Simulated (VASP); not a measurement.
## Which magnetic order does MnS (Browneite) take?

Aim: compare collinear orders of MnS (Browneite). The start is a cell from a database of measured crystal structures.

Program: VASP 6.6.1. Level of theory: PBE, DFT+U (Mn d 4 eV), spin-polarised, from parallel moments; plane waves and PAW (Mn_pv, S), in the first sound run; inputs show where later runs differ. Results are calculated unless marked as measured.

### 1. Starting point

Symmetry: F-43m, No. 216, cubic system. The conventional cell has a = 5.600 Å, b = 5.600 Å, c = 5.600 Å, α = 90.00°, β = 90.00°, γ = 90.00°. Mn has 4 S at 2.42 Å nearest. Nearest to S lie 4 Mn at 2.42 Å. Farther neighbours and most contacts between anions are not listed.

### 2. Magnetic order, 2 atoms, start order ferro

Each run starts from other signs of the moments at the same geometry and cutoff; gentle mixing helps it keep them. Any wave vector in a name is a fraction of the reciprocal vectors of the first cell as typed.

Contents of INCAR:

```
SYSTEM = MnS
PREC = Accurate
ENCUT = 350
EDIFF = 1E-06
NELM = 150
ISMEAR = -1
SIGMA = 0.02
LREAL = .FALSE.
ALGO = Normal
GGA = PE
NBANDS = 16
ISPIN = 2
MAGMOM = 4.5 0
LDAU = .TRUE.
LDAUTYPE = 2
LDAUL = 2 -1
LDAUU = 4 0
LDAUJ = 0 0
LDAUPRINT = 1
LASPH = .TRUE.
LMAXMIX = 4
LORBIT = 11
LWAVE = .FALSE.
LCHARG = .TRUE.
KPAR = 4
AMIX = 0.2
BMIX = 1E-04
AMIX_MAG = 0.8
BMIX_MAG = 1E-04
```

Contents of POSCAR:

```
MnS
1.0
    0.0000000000      2.8000000000      2.8000000000
    2.8000000000      0.0000000000      2.8000000000
    2.8000000000      2.8000000000      0.0000000000
Mn S
1 1
Direct
    0.0000000000      0.0000000000      0.0000000000
    0.2500000000      0.2500000000      0.2500000000
```

Contents of KPOINTS:

```
Automatic mesh
0
Gamma
10 10 10
0 0 0
```

PAW data sets: Mn_pv and S (PBE family, release 64).

Launch:

```sh
$ mpirun -np 4 vasp_std
```

What it wrote:

```text
[banner, memory and clock lines left out]
running    4 mpi-ranks, on    1 nodes
 distrk:  each k-point on    1 cores,    4 groups
 distr:  one band on    1 cores,    1 groups

 POSCAR found type information on POSCAR MnS
 POSCAR found :  2 types and       2 ions
 LDA part: xc-table for (Slater+PW92), standard interpolation
 POSCAR, INCAR and KPOINTS ok, starting setup
 FFT: planning ... GRIDC
 FFT: planning ... GRID_SOFT
 FFT: planning ... GRID
 WAVECAR not read
 entering main loop
       N       E                     dE             d eps       ncg     rms          rms(c)
DAV:   1     0.101402072342E+03    0.10140E+03   -0.90601E+03  3408   0.887E+02
DAV:   2    -0.813934766944E+01   -0.10954E+03   -0.10473E+03  3432   0.256E+02
DAV:   3    -0.126030712949E+02   -0.44637E+01   -0.44483E+01  3616   0.590E+01
DAV:   4    -0.126562310625E+02   -0.53160E-01   -0.53156E-01  3528   0.653E+00
DAV:   5    -0.126573328442E+02   -0.11018E-02   -0.11018E-02  3512   0.949E-01    0.106E+01
DAV:   6    -0.130033391049E+02   -0.34601E+00   -0.27958E+00  3152   0.189E+01    0.988E+00
DAV:   7    -0.129197274950E+02    0.83612E-01   -0.12128E+00  3920   0.117E+01    0.817E+00
DAV:   8    -0.129183488222E+02    0.13787E-02   -0.24050E-01  3080   0.402E+00    0.511E+00
DAV:   9    -0.129181870727E+02    0.16175E-03   -0.11491E-02  3392   0.103E+00    0.230E+00
DAV:  10    -0.129187688322E+02   -0.58176E-03   -0.35961E-03  3240   0.657E-01    0.446E-01
DAV:  11    -0.129184926439E+02    0.27619E-03   -0.13068E-03  3496   0.307E-01    0.162E-01
DAV:  12    -0.129185060647E+02   -0.13421E-04   -0.72803E-04  3152   0.176E-01    0.171E-01
DAV:  13    -0.129184982326E+02    0.78320E-05   -0.20135E-05  3352   0.312E-02    0.121E-01
DAV:  14    -0.129184983304E+02   -0.97744E-07   -0.38348E-05  3208   0.328E-02    0.164E-02
DAV:  15    -0.129184987412E+02   -0.41078E-06   -0.97549E-07  2504   0.702E-03
   1 F= -.12918499E+02 E0= -.12918499E+02  d E =-.348596E-14  mag=     5.0000
```

Wall time 16 s (4 MPI ranks of AMD EPYC 7R43, shared host); peak memory 0.51 GiB; 62 s of CPU time.

The logs omit lines about the potential files and the build; timing stands in the text.

OUTCAR, selected parts (step 2):

```text
ion  position               nearest neighbor table
   1  0.000  0.000  0.000-   2 2.42   2 2.42   2 2.42   2 2.42
   2  0.250  0.250  0.250-   1 2.42   1 2.42   1 2.42   1 2.42

  LATTYP: Found a face centered cubic cell.
 ALAT       =     5.6000000000

 Subroutine GETGRP returns: Found 24 space group operations
 (whereof 24 operations were pure point group operations)

The static configuration has the point symmetry T_d .

 Found     47 irreducible k-points:

   k-points           NKPTS =     47   k-points in BZ     NKDIM =     47   number of bands    NBANDS=     16

   dimension x,y,z NGX =    24 NGY =   24 NGZ =   24
   dimension x,y,z NGXF=    48 NGYF=   48 NGZF=   48

   ENCUT  =  350.0 eV  25.72 Ry    5.07 a.u.   6.04  6.04  6.04*2*pi/ulx,y,z

   NELECT =      19.0000    total number of electrons

 k-points in reciprocal lattice and weights: Automatic mesh
   0.00000000  0.00000000  0.00000000       0.001
   0.10000000  0.00000000  0.00000000       0.008
   0.20000000  0.00000000  0.00000000       0.008
   0.30000000  0.00000000  0.00000000       0.008
   0.40000000  0.00000000  0.00000000       0.008
   0.50000000  0.00000000  0.00000000       0.004
   0.10000000  0.10000000  0.00000000       0.006
   0.20000000  0.10000000  0.00000000       0.024
   0.30000000  0.10000000  0.00000000       0.024
[...]
-0.30000000  0.40000000  0.20000000       0.024
  -0.30000000  0.50000000  0.20000000       0.012

atom =   1  type =  1  l = 2

 onsite density matrix

spin component  1

  0.9393  0.0000 -0.0000  0.0000  0.0000
  0.0000  0.9393  0.0000  0.0000 -0.0000
 -0.0000  0.0000  0.9326 -0.0000  0.0000
  0.0000  0.0000 -0.0000  0.9393 -0.0000
  0.0000 -0.0000  0.0000 -0.0000  0.9326

spin component  2

  0.0589  0.0000  0.0000 -0.0000 -0.0000
  0.0000  0.0589 -0.0000 -0.0000 -0.0000
  0.0000 -0.0000  0.0164 -0.0000  0.0000
 -0.0000 -0.0000 -0.0000  0.0589 -0.0000
 -0.0000 -0.0000  0.0000 -0.0000  0.0164

 occupancies and eigenvectors

  o =  0.0164  v =  0.0000  0.0000  0.0000  0.0000  0.0000  0.0000 -0.0000 -0.9992  0.0000  0.0393      0.0000  0.0000  0.0000  0.0000  0.0000  0.0000  0.0000  0.0000  0.0000  0.0000
  o =  0.0164  v =  0.0000  0.0000  0.0000  0.0000  0.0000 -0.0000  0.0000 -0.0393  0.0000 -0.9992      0.0000  0.0000  0.0000  0.0000  0.0000  0.0000  0.0000  0.0000  0.0000  0.0000
  o =  0.0589  v =  0.0000  0.0000  0.0000  0.0000  0.0000  0.0128 -0.9999  0.0000 -0.0101  0.0000      0.0000  0.0000  0.0000  0.0000  0.0000  0.0000  0.0000  0.0000  0.0000  0.0000
  o =  0.0589  v =  0.0000  0.0000  0.0000  0.0000  0.0000  0.9999  0.0127  0.0000  0.0114 -0.0000      0.0000  0.0000  0.0000  0.0000  0.0000  0.0000  0.0000  0.0000  0.0000  0.0000
  o =  0.0589  v =  0.0000  0.0000  0.0000  0.0000  0.0000 -0.0112 -0.0102  0.0000  0.9999  0.0000      0.0000  0.0000  0.0000  0.0000  0.0000  0.0000  0.0000  0.0000  0.0000  0.0000
  o =  0.9326  v =  0.0000 -0.0000  0.2460  0.0000 -0.9693  0.0000  0.0000  0.0000  0.0000  0.0000      0.0000  0.0000  0.0000  0.0000  0.0000  0.0000  0.0000  0.0000  0.0000  0.0000
  o =  0.9326  v =  0.0000  0.0000 -0.9693  0.0000 -0.2460  0.0000  0.0000  0.0000  0.0000  0.0000      0.0000  0.0000  0.0000  0.0000  0.0000  0.0000  0.0000  0.0000  0.0000  0.0000
  o =  0.9393  v =  0.0000 -0.7256 -0.0000 -0.6882 -0.0000  0.0000  0.0000  0.0000  0.0000  0.0000      0.0000  0.0000  0.0000  0.0000  0.0000  0.0000  0.0000  0.0000  0.0000  0.0000
  o =  0.9393  v =  0.0000  0.6882 -0.0000 -0.7256 -0.0000  0.0000  0.0000  0.0000  0.0000  0.0000      0.0000  0.0000  0.0000  0.0000  0.0000  0.0000  0.0000  0.0000  0.0000  0.0000
  o =  0.9393  v =  1.0000  0.0000  0.0000  0.0000  0.0000  0.0000  0.0000  0.0000  0.0000  0.0000      0.0000  0.0000  0.0000  0.0000  0.0000  0.0000  0.0000  0.0000  0.0000  0.0000

 average (electrostatic) potential at core
       1 -70.6982       2 -86.9066

 E-fermi :   4.7705

 spin component 1
 k-point     1 :       0.0000    0.0000    0.0000
  band No.  band energies     occupation
    ...
      8      -0.3443      1.00000
      9      -0.3443      1.00000
     10       4.2303      1.00000
     11       4.2303      1.00000
     12       4.2303      1.00000
     13       5.5654      0.00000
     14      10.4230      0.00000
     15      10.4230      0.00000
     16      10.4231      0.00000

 k-point     2 :       0.1000    0.0000    0.0000
  band No.  band energies     occupation
    ...
      8      -0.3478      1.00000
      9      -0.3478      1.00000
     10       3.5720      1.00000
     11       4.1333      1.00000
     12       4.1333      1.00000
     13       6.1358      0.00000
     14      10.3046      0.00000
     15      10.5744      0.00000
     16      10.5744      0.00000

 k-point     3 :       0.2000    0.0000    0.0000
  band No.  band energies     occupation
    ...
      8      -0.3490      1.00000
      9      -0.3490      1.00000
     10       2.4752      1.00000
     11       3.8896      1.00000
     12       3.8896      1.00000
     13       6.9127      0.00000
     14      10.2279      0.00000
     15      10.8571      0.00000
     16      10.8571      0.00000

 k-point     4 :       0.3000    0.0000    0.0000
  band No.  band energies     occupation
    ...
      8      -0.3292      1.00000
      9      -0.3292      1.00000
     10       1.3660      1.00000
     11       3.6005      1.00000
     12       3.6005      1.00000
     13       7.3620      0.00000
     14      10.5647      0.00000
     15      10.9229      0.00000
     16      10.9229      0.00000

 k-point     5 :       0.4000    0.0000    0.0000
  band No.  band energies     occupation
    ...
      8      -0.2903      1.00000
      9      -0.2903      1.00000
     10       0.4307      1.00000
     11       3.3696      1.00000
     12       3.3696      1.00000
     13       7.4790      0.00000
     14      10.7981      0.00000
     15      10.7981      0.00000
     16      11.1300      0.00000

 k-point     6 :       0.5000    0.0000    0.0000
  band No.  band energies     occupation
    ...
      8      -0.2692      1.00000
      9      -0.2692      1.00000
     10      -0.0157      1.00000
     11       3.2808      1.00000
     12       3.2808      1.00000
     13       7.4875      0.00000
     14      10.7275      0.00000
     15      10.7275      0.00000
     16      11.3883      0.00000

  Total        1.3873884      1.3873884      1.3873884      0.0000000      0.0000000      0.0000000
  in kB       50.6296049     50.6296049     50.6296049      0.0000000      0.0000000      0.0000000
  external PRESSURE =      50.6296049 kB  Pullay stress =       0.0000000 kB

  energy-cutoff  :      350.00
  volume of cell :       43.90
      direct lattice vectors                 reciprocal lattice vectors
     0.000000000  2.800000000  2.800000000    -0.178571429  0.178571429  0.178571429
     2.800000000  0.000000000  2.800000000     0.178571429 -0.178571429  0.178571429
     2.800000000  2.800000000  0.000000000     0.178571429  0.178571429 -0.178571429

 POSITION                                       TOTAL-FORCE (eV/Angst)
 -----------------------------------------------------------------------------------
      0.00000      0.00000      0.00000         0.000000      0.000000      0.000000
      1.40000      1.40000      1.40000        -0.000000     -0.000000     -0.000000
 -----------------------------------------------------------------------------------
    total drift:                               -0.000003     -0.000003     -0.000002

  FREE ENERGIE OF THE ION-ELECTRON SYSTEM (eV)
  ---------------------------------------------------
  free  energy   TOTEN  =       -12.9184987412 eV

  energy  without entropy=      -12.9184987412  energy(sigma->0) =      -12.91849874

 total charge
# of ion       s       p       d       tot
------------------------------------------
    1        0.266   6.219   4.874  11.360
    2        1.312   2.490   0.000   3.802
--------------------------------------------------
tot          1.579   8.709   4.874  15.162

 magnetization (x)
# of ion       s       p       d       tot
------------------------------------------
    1        0.048   0.061   4.463   4.572
    2        0.007   0.021   0.000   0.028
--------------------------------------------------
tot          0.055   0.082   4.463   4.600

[... 6 further parts left out ...]
```

The cell holds one magnetic atom, so no antiferromagnetic order fits into it. The gap is read on the k-mesh alone, so it is an upper bound where the band edges lie off the mesh.

This step gave:

```yaml
electronic_cycles: 15
electrons: 19
free_energy_toten: -12.92 eV
fermi_energy: 4.771 eV
moment_of_the_cell_from_the_last_line_of_the_log: 5 μB
metallic: no
gap_on_the_k_mesh: 1.141 eV
least_direct_gap_on_the_k_mesh: 1.335 eV
```

Spin moment in the PAW sphere by atom:

```tsv
atom	spin moment in the PAW sphere (μB)
Mn1	4.57
S2	0.03
```

Spin density in the ac plane of a cell with a along [110], b along [-110] and c along [001] of the cube at fractional y = 0.000, with atoms of Mn and S within 0.2 Å of it.

Ten even steps from '_' (0.0 e/Å³) to '@' (6.2 e/Å³), each cell a mean:
```
##--______________..**##--______________..**
..__________________....__________________..
____________________________________________
____________________________________________
____________________________________________
____________________________________________
____________________________________________
____________________________________________
____________________________________________
____________________________________________
____________________________________________
____________________________________________
____________________________________________
==..________________--==..________________--
@@==______________::##@@==______________::##
```
Columns run along a (7.9 Å), rows up along c (5.6 Å), edges of the conventional cell, whose origin can differ from the input's. Atoms in or near the plane, at fractional coordinates: Mn at (0.50, 0.00), Mn at (0.00, 0.00), S at (0.75, 0.75), S at (0.25, 0.75).

Valence density in the ac plane of a cell with a along [110], b along [-110] and c along [001] of the cube at fractional y = 0.000, with atoms of Mn and S within 0.2 Å of it. It is the smooth field of the valence electrons, not physical close to the nuclei.

Ten steps, logarithmic in the rise over the least value, from '_' (0 e/Å³) to '@' (15 e/Å³), each cell a mean:
```
@@##==::::::::::::**@@@@##==::::::::::::**@@
**==::----====--::--****==::----====--::--**
::::::--========--::::::::::--========--::::
__..::====__--==--....__..::====__--==--....
____::--==--====::..______::--==--====::..__
____..::--====--..________..::--====--..____
______..::::::....__________..::::::....____
________......________________......________
____________________________________________
____________________________________________
____________________________________________
....________________......________________..
==::..____________::--==::..____________::--
%%**::..________..==##%%**::..________..==##
@@%%==..........::**@@@@%%==..........::**@@
```
Columns run along a (7.9 Å), rows up along c (5.6 Å), edges of the conventional cell, whose origin can differ from the input's. Atoms in or near the plane, at fractional coordinates: Mn at (0.50, 0.00), Mn at (0.00, 0.00), S at (0.75, 0.75), S at (0.25, 0.75).

The largest moment at the end is 4.57 μB, and the moments of the cell sum to 5.00 μB.

(Part 1 of 3 ends here.)

[Lines on the potential files, build, host, timing and source positions are cut from VASP's logs without a mark.]

[Logs are printed without paths, hosts, clocks, repeated set-up lines and the standing remarks that a program may print on its own settings, such as how far it seeks lower states.]

[Hosts, paths, dates, database ids (printed as entryN), source tags and the programs' standing remarks are cut or masked in the printed files.]

[Runs that stopped without an error message from VASP are left out.]

[In band tables of VASP the shares of atoms and orbitals are scaled to a sum of 1 inside the atoms' spheres.]
